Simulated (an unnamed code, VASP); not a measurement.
# BaAlSiH: VASP beside the unnamed code

```
Ba Al Si H
1.0
     4.33423    0.00000    0.00000
    -2.16711    3.75355    0.00000
     0.00000    0.00000    5.26255
Ba Al Si H
1 1 1 1
Direct
  0.00000 0.00000 0.00044
  0.66667 0.33333 0.46525
  0.33333 0.66667 0.54231
  0.66667 0.33333 0.13491
```

The cell comes from a database or a generator and needn't be the stable form of this composition.

Alike in both runs: task single point; functional LDA; k mesh 6 × 6 × 4; occupations gaussian, width 0.1 eV; no spin polarisation.

```csv
,VASP,unnamed code
version,VASP 6.6.1,unnamed code
potentials or method,"VASP PAW LDA potentials, release 64 (Ba_sv, Al, Si, H)","scalar-relativistic, plane waves, PAW"
plane-wave cutoff (eV),520,420
valence electrons in the cell,18,18
```

VASP gave:

| Quantity | Value |
| --- | --- |
| gap on the k mesh at the Fermi level (eV) | 0.68 |
| least direct gap on the mesh (eV) | 1.26 |
| pressure (GPa) | -3.1 |
| largest component of the traceless stress (GPa) | 0.05 |
| rms of the force components (eV/Å) | 0.025 |

Problem. Which values does the unnamed code return?

Solution. gap on the k mesh at the Fermi level (eV): 0.71; least direct gap on the mesh (eV): 1.23; pressure (GPa): -3.5; largest component of the traceless stress (GPa): 0.03; rms of the force components (eV/Å): 0.028.

Atom by atom the forces differ by 0.009 eV/Å (rms over components).

Caveats: spin-orbit coupling is left out, which moves the levels of the heavy elements. A k mesh can miss the band edges.

Time and hardware:

- unnamed code: 3.4 s of wall time on 2 threads of an Arm Neoverse N1, started by `dft run input.yaml --threads 2 --pin off --max-ram 2560MiB --backend cpu --events-out ev --progress --plain --runs-dir out`.

Each run was timed once on a shared host, so it is rough. A run may also have computed things that aren't shown. The unnamed code was a development build. These times show the scale of the cost.
